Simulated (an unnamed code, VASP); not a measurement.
# Ga2O3: VASP beside the unnamed code

One calculation is typed for both programs; each brings its own data sets and cutoff. How far apart do they land? The cell is taken from a series of runs on this material, whose earlier steps may have relaxed, scaled, displaced or heated it; both programs get it as it stands.

Main program and level: unnamed code; plane waves, with VASP 6.6.1 beside it; single point at r2SCAN with D4.

**1. Starting point**

Symmetry: C2/m, No. 12, monoclinic system. The conventional cell has a = 12.049 Å, b = 2.996 Å, c = 5.720 Å, α = 90.00°, β = 103.83°, γ = 90.00°. Nearest to Ga lie 4 O at 1.81 to 1.84 Å. Nearest to Ga lie 6 O at 1.91 to 2.04 Å. Nearest to O lie 3 Ga at 1.81 to 1.92 Å. O has 4 Ga at 1.84 to 2.04 Å nearest. O has 3 Ga at 1.82 to 1.91 Å nearest. Farther neighbours and most contacts between anions are not listed.

As a file:

```cif
data_structure
_symmetry_space_group_name_H-M 'C2/m'
_symmetry_Int_Tables_number 12
_cell_length_a 12.0489
_cell_length_b 2.9961
_cell_length_c 5.7197
_cell_angle_alpha 90.000
_cell_angle_beta 103.830
_cell_angle_gamma 90.000
_cell_volume 200.49
loop_
_atom_site_label
_atom_site_type_symbol
_atom_site_symmetry_multiplicity
_atom_site_Wyckoff_symbol
_atom_site_fract_x
_atom_site_fract_y
_atom_site_fract_z
_atom_site_occupancy
Ga1 Ga 4 i 0.09161 0.00000 0.79555 1
Ga2 Ga 4 i 0.15955 0.50000 0.31351 1
O1 O 4 i 0.16949 0.00000 0.10872 1
O2 O 4 i 0.17191 0.00000 0.55962 1
O3 O 4 i 0.49684 0.00000 0.25314 1
```

**2. VASP: single point, r2SCAN with D4**

A single point gives forces, pressure and levels at one fixed geometry, so differences don't come from the geometry; what else differs is listed under the comparison.

Lines of VASP's logs that name or quote its potential files are left out.

Contents of INCAR:

```
SYSTEM = Ga2O3
PREC = Accurate
ENCUT = 580
EDIFF = 1E-06
NELM = 120
ISMEAR = 0
SIGMA = 0.01
LREAL = .FALSE.
ALGO = Normal
METAGGA = R2SCAN
IVDW = 13
VDW_S6 = 1
VDW_S8 = 0.6018749
VDW_A1 = 0.51559235
VDW_A2 = 5.77342911
LASPH = .TRUE.
NBANDS = 54
LORBIT = 11
LWAVE = .FALSE.
LCHARG = .FALSE.
ISIF = 2
GGA_COMPAT = .FALSE.
EFERMI = MIDGAP
LMIXTAU = .TRUE.
KPAR = 2
```

Contents of POSCAR:

```
Ga2O3
1.0
    6.0244628552     -1.4980265382      0.0000000000
    6.0244628552      1.4980265382      0.0000000000
   -1.3672570240      0.0000000000      5.5539182133
Ga O
4 6
Direct
    0.0916087805      0.0916087805      0.7955535799
    0.9083912195      0.9083912195      0.2044464201
    0.6595452220      0.6595452220      0.3135062273
    0.3404547780      0.3404547780      0.6864937727
    0.1694932670      0.1694932670      0.1087181519
    0.8305067330      0.8305067330      0.8912818481
    0.1719148204      0.1719148204      0.5596242264
    0.8280851796      0.8280851796      0.4403757736
    0.4968377683      0.4968377683      0.2531360266
    0.5031622317      0.5031622317      0.7468639734
```

Contents of KPOINTS:

```
Automatic mesh
0
Gamma
8 8 4
0 0 0
```

Potentials, in the order of the species: Ga_d and O (PBE family, release 64).

Command:

```console
$ mpirun -np 2 vasp_std
```

Numbers of over 12 decimals in the logs are rounded to 6 here.

Output:

```text
[banner, memory and clock lines left out]
running    2 mpi-ranks, on    1 nodes
 distrk:  each k-point on    1 cores,    2 groups
 distr:  one band on    1 cores,    1 groups

 POSCAR found type information on POSCAR GaO
 POSCAR found :  2 types and      10 ions
|                                                                             |
|               ----> ADVICE to this user running VASP <----                  |
|                                                                             |
|     You enforced a specific xc type in the INCAR file but a different       |
|     [... a line on the potential file left out ...]
|     I HOPE YOU KNOW WHAT YOU ARE DOING!                                     |
|                                                                             |

 LDA part: xc-table for (None), standard interpolation
 POSCAR, INCAR and KPOINTS ok, starting setup
 FFT: planning ... GRIDC
 FFT: planning ... GRID_SOFT
 FFT: planning ... GRID
 WAVECAR not read
 entering main loop
       N       E                     dE             d eps       ncg     rms          rms(c)
DAV:   1     0.123631601767E+04    0.12363E+04   -0.44002E+04  9964   0.332E+03
DAV:   2     0.162195762042E+03   -0.10741E+04   -0.10146E+04  8544   0.876E+02
DAV:   3    -0.106616252747E+03   -0.26881E+03   -0.26091E+03  9764   0.282E+02
DAV:   4    -0.128231877306E+03   -0.21616E+02   -0.21390E+02 10228   0.859E+01
DAV:   5    -0.129053341436E+03   -0.82146E+00   -0.81958E+00 11174   0.171E+01    0.163E+01
DAV:   6    -0.108777984824E+03    0.20275E+02   -0.19881E+01 14386   0.617E+01    0.463E+00
DAV:   7    -0.100730823954E+03    0.80472E+01   -0.38239E+00 11008   0.136E+01    0.321E+00
DAV:   8    -0.112225552999E+03   -0.11495E+02   -0.48275E+00 13036   0.265E+01    0.226E+00
DAV:   9    -0.105634250247E+03    0.65913E+01   -0.11749E+00  9966   0.127E+01    0.122E+00
DAV:  10    -0.102603924245E+03    0.30303E+01   -0.84027E-01  8630   0.600E+00    0.512E-01
DAV:  11    -0.102182457222E+03    0.42147E+00   -0.90874E-01  8532   0.676E+00    0.224E-01
DAV:  12    -0.102254195462E+03   -0.71738E-01   -0.63362E-02 11598   0.184E+00    0.244E-01
DAV:  13    -0.102226896265E+03    0.27299E-01   -0.71159E-03 10590   0.152E+00    0.195E-01
DAV:  14    -0.102266068269E+03   -0.39172E-01   -0.27120E-02 12440   0.223E+00    0.873E-02
DAV:  15    -0.102268118479E+03   -0.20502E-02   -0.52521E-03 11176   0.857E-01    0.472E-02
DAV:  16    -0.102268798142E+03   -0.67966E-03   -0.11934E-03 11074   0.367E-01    0.236E-02
DAV:  17    -0.102268765344E+03    0.32798E-04   -0.81185E-04 10388   0.254E-01    0.130E-02
DAV:  18    -0.102269285399E+03   -0.52006E-03   -0.23171E-04 12054   0.207E-01    0.927E-03
DAV:  19    -0.102269288260E+03   -0.28609E-05   -0.82643E-05  9948   0.851E-02    0.435E-03
DAV:  20    -0.102269359496E+03   -0.71236E-04   -0.36958E-05  9150   0.550E-02    0.378E-03
DAV:  21    -0.102269362596E+03   -0.31005E-05   -0.19934E-06  7730   0.447E-02    0.214E-03
DAV:  22    -0.102269364946E+03   -0.23501E-05   -0.36749E-06  7918   0.211E-02    0.225E-03
DAV:  23    -0.102269365551E+03   -0.60512E-06   -0.87332E-07  5382   0.898E-03
   1 F= -.10348045E+03 E0= -.10348045E+03  d E =0.000000E+00
```

OUTCAR, selected parts (step 2):

```text
ion  position               nearest neighbor table
   1  0.092  0.092  0.796-   5 1.81  10 1.82  10 1.82   7 1.84
   2  0.908  0.908  0.204-   6 1.81   9 1.82   9 1.82   8 1.84
   3  0.660  0.660  0.314-   9 1.91   5 1.92   5 1.92   8 1.99   7 2.04   7 2.04
   4  0.340  0.340  0.686-  10 1.91   6 1.92   6 1.92   7 1.99   8 2.04   8 2.04
   5  0.169  0.169  0.109-   1 1.81   3 1.92   3 1.92
   6  0.831  0.831  0.891-   2 1.81   4 1.92   4 1.92
   7  0.172  0.172  0.560-   1 1.84   4 1.99   3 2.04   3 2.04
   8  0.828  0.828  0.440-   2 1.84   3 1.99   4 2.04   4 2.04
   9  0.497  0.497  0.253-   2 1.82   2 1.82   3 1.91
  10  0.503  0.503  0.747-   1 1.82   1 1.82   4 1.91

  LATTYP: Found a base centered monoclinic cell.
 ALAT       =    12.0489257104
 B/A-ratio  =     0.2486572785
 C/A-ratio  =     0.4747093502
 COS(beta)  =    -0.2390419102

 Subroutine GETGRP returns: Found  4 space group operations
 (whereof  4 operations were pure point group operations)

The static configuration has the point symmetry C_2h.

 Found     78 irreducible k-points:

   k-points           NKPTS =     78   k-points in BZ     NKDIM =     78   number of bands    NBANDS=     54

   dimension x,y,z NGX =    50 NGY =   50 NGZ =   48
   dimension x,y,z NGXF=   100 NGYF=  100 NGZF=   96

   ENCUT  =  580.0 eV  42.63 Ry    6.53 a.u.  12.19 12.19 11.23*2*pi/ulx,y,z

   NELECT =      88.0000    total number of electrons

 k-points in reciprocal lattice and weights: Automatic mesh
   0.00000000  0.00000000  0.00000000       0.004
   0.12500000  0.00000000  0.00000000       0.016
   0.25000000  0.00000000  0.00000000       0.016
   0.37500000  0.00000000  0.00000000       0.016
   0.50000000  0.00000000  0.00000000       0.008
   0.12500000  0.12500000  0.00000000       0.008
   0.25000000  0.12500000  0.00000000       0.016
   0.37500000  0.12500000  0.00000000       0.016
   0.50000000  0.12500000  0.00000000       0.016
[...]
-0.37500000  0.37500000  0.50000000       0.008
   0.50000000  0.50000000  0.50000000       0.004

 average (electrostatic) potential at core
       1 -68.6944       2 -68.6944       3 -68.5369       4 -68.5369       5 -73.0017
       6 -73.0017       7 -73.4865       8 -73.4865       9 -73.3477      10 -73.3477

 E-fermi :   5.5721

 k-point     1 :       0.0000    0.0000    0.0000
  band No.  band energies     occupation
    ...
     40       3.1859      2.00000
     41       3.2209      2.00000
     42       3.3562      2.00000
     43       3.5982      2.00000
     44       3.8546      2.00000
     45       7.2672      0.00000
     46      10.5516      0.00000
     47      11.5424      0.00000
     48      11.8451      0.00000
     49      12.6939      0.00000
    ...

 k-point     2 :       0.1250    0.0000    0.0000
  band No.  band energies     occupation
    ...
     40       2.8628      2.00000
     41       2.9744      2.00000
     42       3.2564      2.00000
     43       3.5031      2.00000
     44       3.8515      2.00000
     45       8.0900      0.00000
     46      10.8277      0.00000
     47      12.0367      0.00000
     48      12.1863      0.00000
     49      13.1947      0.00000
    ...

 k-point     3 :       0.2500    0.0000    0.0000
  band No.  band energies     occupation
    ...
     40       2.7065      2.00000
     41       2.8022      2.00000
     42       3.0427      2.00000
     43       3.3264      2.00000
     44       3.8188      2.00000
     45       9.6327      0.00000
     46      11.1634      0.00000
     47      12.0900      0.00000
     48      13.0688      0.00000
     49      13.3675      0.00000
    ...

  DFT-D4 for vdW energy calculation

  Edisp (eV):   -1.21108

  Total       5.44370     6.00225     6.23198     0.00000     0.00000     0.02916
  in kB      87.00357    95.93067    99.60225     0.00000     0.00000     0.46602
  external pressure =       94.18 kB  Pullay stress =        0.00 kB

  energy-cutoff  :      580.00
  volume of cell :      100.25
      direct lattice vectors                 reciprocal lattice vectors
     6.024462855 -1.498026538  0.000000000     0.082994951 -0.333772458  0.020431599
     6.024462855  1.498026538  0.000000000     0.082994951  0.333772458  0.020431599
    -1.367257024  0.000000000  5.553918213     0.000000000  0.000000000  0.180053066

 POSITION                                       TOTAL-FORCE (eV/Angst)
 -----------------------------------------------------------------------------------
      0.01606      0.00000      4.41844         0.018444      0.000000     -0.012692
     10.66561      0.00000      1.13548        -0.018444      0.000000      0.012692
      7.51817      0.00000      1.74119         0.016436      0.000000      0.037123
      3.16350      0.00000      3.81273        -0.016436      0.000000     -0.037123
      1.89357      0.00000      0.60381         0.061746      0.000000      0.031627
      8.78810      0.00000      4.95011        -0.061746      0.000000     -0.031627
      1.30624      0.00000      3.10811         0.027142      0.000000     -0.061429
      9.37543      0.00000      2.44581        -0.027142      0.000000      0.061429
      5.64026      0.00000      1.40590         0.071842      0.000000      0.025038
      5.04141      0.00000      4.14802        -0.071842      0.000000     -0.025038
 -----------------------------------------------------------------------------------
    total drift:                               -0.000000      0.000000      0.000000

  FREE ENERGIE OF THE ION-ELECTRON SYSTEM (eV)
  ---------------------------------------------------
  free  energy   TOTEN  =      -103.4804470824 eV

  energy  without entropy=     -103.4804470824  energy(sigma->0) =     -103.48044708

 total charge
# of ion       s       p       d       tot
------------------------------------------
    1        0.705   0.890  10.320  11.915
    2        0.705   0.890  10.320  11.915
    3        0.623   0.737  10.301  11.661
    4        0.623   0.737  10.301  11.661
    5        1.556   3.569   0.000   5.125
    6        1.556   3.569   0.000   5.125
    7        1.559   3.574   0.000   5.133
    8        1.559   3.574   0.000   5.133
    9        1.552   3.601   0.000   5.153
   10        1.552   3.601   0.000   5.153
--------------------------------------------------
tot         11.990  24.741  41.241  77.972

[... 3 further parts left out ...]
```

The run ends at a pressure of 9.42 GPa, with forces up to 0.076 eV/Å.

**3. The unnamed code: single point, r2SCAN with D4**

The unnamed code runs on its default PAW (the set named soft_2) files.

The same cell, functional and mesh now go to the unnamed code, which takes its cutoff from its data sets.

Contents of input.yaml:

```yaml
crystal:
  lattice:
    - [6.0244628552, -1.4980265382, 0.0]
    - [6.0244628552, 1.4980265382, 0.0]
    - [-1.367257024, 0.0, 5.5539182133]
  atoms:
    - { symbol: Ga, position: [0.0916087805, 0.0916087805, 0.7955535799] }
    - { symbol: Ga, position: [0.9083912195, 0.9083912195, 0.2044464201] }
    - { symbol: Ga, position: [0.659545222, 0.659545222, 0.3135062273] }
    - { symbol: Ga, position: [0.340454778, 0.340454778, 0.6864937727] }
    - { symbol: O, position: [0.169493267, 0.169493267, 0.1087181519] }
    - { symbol: O, position: [0.830506733, 0.830506733, 0.8912818481] }
    - { symbol: O, position: [0.1719148204, 0.1719148204, 0.5596242264] }
    - { symbol: O, position: [0.8280851796, 0.8280851796, 0.4403757736] }
    - { symbol: O, position: [0.4968377683, 0.4968377683, 0.2531360266] }
    - { symbol: O, position: [0.5031622317, 0.5031622317, 0.7468639734] }
kpoints:
  mp_grid: { grid: [8, 8, 4] }
hamiltonian:
  xc: r2scan
  pseudopotentials: { kind: paw, source: dft }
  dispersion: d4
scf:
  occupations: { method: fixed }
  n_extra_bands: 7
  lower_state_search: "off"
  convergence: { dr2_threshold: 1.0e-09 }
output:
  eigenvalues: true
```

Command:

```console
$ dft run input.yaml --threads 16 --pin off --max-ram 73728MiB --backend cpu --events-out ev --progress --plain --runs-dir out
```

Output:

```text
basis.fft_grid_basis auto: the FFT boxes are laid along the combinations [[1, -1, 0], [0, 1, 0], [0, 0, 1]] of the cell's own vectors, 2.996, 6.208 and 5.720 Å long. The dense box has 50×108×96 points. Along the cell's own vectors, as sized, it would have 108×108×96, 2.16 times as many. Of the 4 symmetry operations that the crystal satisfies within crystal.symmetry.tolerance (time reversal apart; of a slab, those tha [...]
scf.n_extra_bands = 7 over 60 filled bands (N_el = 120.0): the run solves 67 bands
Engine: dft, aarch64-unknown-linux-gnu
Pseudopotentials: kind: paw
Pseudopotential: Ga, paw, valence charge 21, recommended cutoff 1300 eV (meta_gga), Ga.paw
Pseudopotential: O, paw, valence charge 6, recommended cutoff 1050 eV (meta_gga), O.paw
Functional definition: r2SCAN
  parameter k0 = 0.174
  parameter k1 = 0.065
  parameter a1 = 4.9479
  exchange = r2scan_x(k0 = k0, k1 = k1, a1 = a1)
  correlation = r2scan_c
Crystal: 10 atoms, lattice volume = 100.246 Å³
Basis set: ecut = 1300 eV, 10643 PW (Γ), FFT grids on a1−a2, a2, a3, exchange–correlation on 200×432×384 points (64 copies of the dense FFT grid, shifted against one another)
Bands: 67, of which v1, the nominal top of the filled ones, is band 60 counted from 1 (59 counted from 0)
Symmetry: 4 space group operations
Space group: C2/m (ITA 12), of the structure as read, at distance tolerance 4.6e-5 Å
k-points: 78 of 256
Non-local potential: Ga, projectors of the file, l = 0: 3, l = 1: 3, l = 2: 3, l = 3: 2
Non-local potential: O, projectors of the file, l = 0: 2, l = 1: 2, l = 2: 1
PAW form: soft (Blöchl's): semilocal exchange-correlation on the pseudo side does not see the compensation charge
PAW frozen core: Ga, regenerated for the run's functional (the file was generated under x = pbe(κ = 0.804, μ = 0.219515), c = pbe(β = 0.066725))
PAW frozen core: O, regenerated for the run's functional (the file was generated under x = pbe(κ = 0.804, μ = 0.219515), c = pbe(β = 0.066725))
PAW one-centre angular grid: Ga, 590 points (default); XC on 160 Gauss nodes
PAW one-centre angular grid: O, 302 points (default); XC on 160 Gauss nodes
Initial density: superposition of atomic densities (chi_scale 0.1, normalization cell, long waves kept (reshape's long-wave potential 0.04 eV rms))
Initial wavefunctions: pseudopotential atomic-orbital guess
Functional: x = r2scan, c = r2scan; τ floored in thin density (d = 2e-4 eV/Å³)
SCF iter   1: F=-37097.412983 eV  HF=-37105.215763 eV  |F-HF|=7.80e0  |Δ(HF+E_count)|=         —  Δρ=1.64e-1  dr2=1.18e1  dr2_τ=1.84e0  ethr=3.10e-3  ⟨swp⟩=5.0  Hψ=17239  notcnv=0  defer=297
preconditioner: auto → Resta (q_TF=auto, 2.811 Å⁻¹)  ε∞=4.2  [insulator: Δε(μ)=3.181 eV  Ē_g=19.518 eV  n_scr=42 (ndim 8)  ℏωp=34.8 eV  f_vac=0.000  ε∞_Penn≈4.2]
SCF iter   2: F=-37102.609629 eV  HF=-37102.443650 eV  |F-HF|=1.66e-1  |Δ(HF+E_count)|=    2.77e0  Δρ=5.11e-2  dr2=1.17e0  dr2_τ=1.26e0  ethr=3.10e-3  ⟨swp⟩=3.0  Hψ=11875  notcnv=0  defer=300
SCF iter   3: F=-37102.699351 eV  HF=-37102.685379 eV  |F-HF|=1.40e-2  |Δ(HF+E_count)|=   2.42e-1  Δρ=2.67e-2  dr2=3.96e-1  dr2_τ=6.21e-2  ethr=9.72e-4  ⟨swp⟩=2.2  Hψ=5560  notcnv=0  defer=388
SCF iter   4: F=-37102.738366 eV  HF=-37102.740118 eV  |F-HF|=1.75e-3  |Δ(HF+E_count)|=   5.47e-2  Δρ=4.50e-3  dr2=1.27e-2  dr2_τ=6.64e-3  ethr=3.30e-4  ⟨swp⟩=3.7  Hψ=8961  notcnv=0  defer=389
SCF iter   5: F=-37102.740983 eV  HF=-37102.740931 eV  |F-HF|=5.24e-5  |Δ(HF+E_count)|=   8.13e-4  Δρ=1.70e-3  dr2=1.52e-3  dr2_τ=1.06e-3  ethr=1.06e-5  ⟨swp⟩=3.0  Hψ=9012  notcnv=0  defer=390
SCF iter   6: F=-37102.741257 eV  HF=-37102.741349 eV  |F-HF|=9.13e-5  |Δ(HF+E_count)|=   4.18e-4  Δρ=6.03e-4  dr2=1.55e-4  dr2_τ=8.72e-5  ethr=1.27e-6  ⟨swp⟩=2.0  Hψ=8907  notcnv=0  defer=390
SCF iter   7: F=-37102.741329 eV  HF=-37102.741337 eV  |F-HF|=8.11e-6  |Δ(HF+E_count)|=   1.19e-5  Δρ=2.05e-4  dr2=1.83e-5  dr2_τ=9.78e-6  ethr=1.29e-7  ⟨swp⟩=2.0  Hψ=9016  notcnv=0  defer=390
SCF iter   8: F=-37102.741330 eV  HF=-37102.741330 eV  |F-HF|=4.13e-7  |Δ(HF+E_count)|=   6.71e-6  Δρ=5.70e-5  dr2=1.69e-6  dr2_τ=6.67e-7  ethr=1.52e-8  ⟨swp⟩=2.0  Hψ=9740  notcnv=0  defer=381
SCF iter   9: F=-37102.741654 eV  HF=-37102.741654 eV  |F-HF|=4.97e-8  |Δ(HF+E_count)|=   3.24e-4  Δρ=2.11e-5  dr2=1.58e-7  dr2_τ=3.36e-8  ethr=1.41e-9  ⟨swp⟩=2.0  Hψ=8475  notcnv=0  defer=259
SCF iter  10: F=-37102.741654 eV  HF=-37102.741654 eV  |F-HF|=1.86e-8  |Δ(HF+E_count)|=   1.26e-8  Δρ=8.97e-6  dr2=3.41e-8  dr2_τ=1.86e-8  ethr=1.32e-10  ⟨swp⟩=2.0  Hψ=8974  notcnv=0  defer=258
SCF iter  11: F=-37102.741654 eV  HF=-37102.741654 eV  |F-HF|=9.09e-10  |Δ(HF+E_count)|=   2.16e-9  Δρ=1.19e-6  dr2=8.56e-10  dr2_τ=1.89e-10  ethr=1.00e-12  ⟨swp⟩=11.1  Hψ=27154  notcnv=0
SCF 1 converged in 11 iterations: F = -37102.741654 eV  dr2 = 8.56e-10
  greatest PAW one-centre occupation: 0.995 electrons in one spin orbital (limit 2), on the Ga atom at site 1 (counted from 0), in its partial waves of l = 0
SCF converged after 11 iterations
Free energy (F): -37102.741654 eV
Harris-Foulkes:  -37102.741654 eV  (|F-HF|=9.09e-10)
Internal energy: -37102.741654 eV  (E = F + TS)
E sigma→0 (E₀):  -37102.741654 eV
Fermi energy:    9.641275 eV
--- Per-component energies (eV) ---
  E_band       = -3121.838239
  E_kinetic    = 4637.239890
  E_local      = -36921.648008  (includes V_loc(G=0)·N_el)
  E_nonlocal   = 7691.086415
  E_hartree    = 13731.077907
  E_xc         = -1147.007306
  E_vxc        = -1696.241338  (∫ρ·V_xc dr)
  E_paw        = -9240.861823  (= ΣΔE_a)
  E_vpaw       = -4424.205549  (= ΣTr[D̂ρ^β])
  E_aug_tail   = 0.000182  (compensation charges beyond the density's cutoff)
  E_vtau       = 129.774095  (kinetic-family band-sum trace: ∫τ·v_τ [+ j·A + Jᵃ·Aᵃ] dr)
  E_ewald      = -15849.988898
  E_disp       = -1.212016  (pairwise vdW)
  E_core_change = -1.427997  (= ΣΔE_core)
  E_smearing   = -0.000000  (= −TS)
  E_closure    = 0.000000  (closes the sum)
  Σ components = -37102.741654   (vs F -37102.741654, Δ=0.00e0)
--- Band table (eV; the first three rows and the last of 78) ---
  k-point 0: bands = [... 56 lower, 8.9796, 9.1224, 9.3618, 9.6222, 13.0572, 16.3566, 17.3293, 17.6356, ... 3 higher]
  k-point 1: bands = [... 56 lower, 8.9663, 9.0912, 9.1378, 9.3787, 13.9504, 16.5319, 17.3729, 17.6054, ... 3 higher]
  k-point 2: bands = [... 56 lower, 8.8441, 8.9842, 9.2155, 9.3287, 15.4755, 15.5111, 17.6028, 17.9746, ... 3 higher]
  k-point 77: bands = [... 56 lower, 8.9727, 9.0664, 9.1043, 9.6186, 15.9192, 15.9412, 17.0552, 17.3475, ... 3 higher]
```

The job ended after 26 s (16 threads of Arm Neoverse V2, shared host; peak memory 6.4 GiB).

Reading the cycles: dr2 is the Hartree energy of the density residual (eV), the measure of convergence; HF is the Harris–Foulkes estimate of the energy, which meets the free energy F at convergence.

**4. Comparison**

Known differences besides the potentials themselves: VASP keeps PBE cores, the unnamed code makes them for the functional; fixed occupations in the unnamed code, narrow Gaussian smearing in VASP; the data sets differ in valence electrons: 120 a cell in the unnamed code, 88 in VASP; the data sets hold 120 valence electrons in the unnamed code (default PAW (the set named soft_2) files) and 88 in VASP; the cutoff is 1300 eV in the unnamed code and 580 eV in VASP. Total energies have different zeros and are not compared.

Both answers:

| quantity | unnamed code | VASP | difference |
| --- | --- | --- | --- |
| gap on the k mesh (eV) | 3.416 | 3.390 | +0.026 |

A gap on the mesh is an upper bound, since the band edges may lie between its points.

**5. What came out**

```
difference in gap on the k mesh (single point, r2SCAN with D4) : 0.026 eV
```

What this shows: The difference in gap on the k mesh is 0.026 eV (single point, r2SCAN with D4), within the 0.08 eV picked in this series as the mark of a large difference. Such differences can come from data sets, numerical settings and the points named under the comparisons, not from the functional's error against experiment.

[Lines on the potential files, build, host, timing and source positions are cut from VASP's logs without a mark.]

[Logs are printed without paths, hosts, clocks, repeated set-up lines and the standing remarks that a program may print on its own settings, such as how far it seeks lower states.]

[Hosts, paths, dates, database ids (printed as entryN), source tags and the programs' standing remarks are cut or masked in the printed files.]
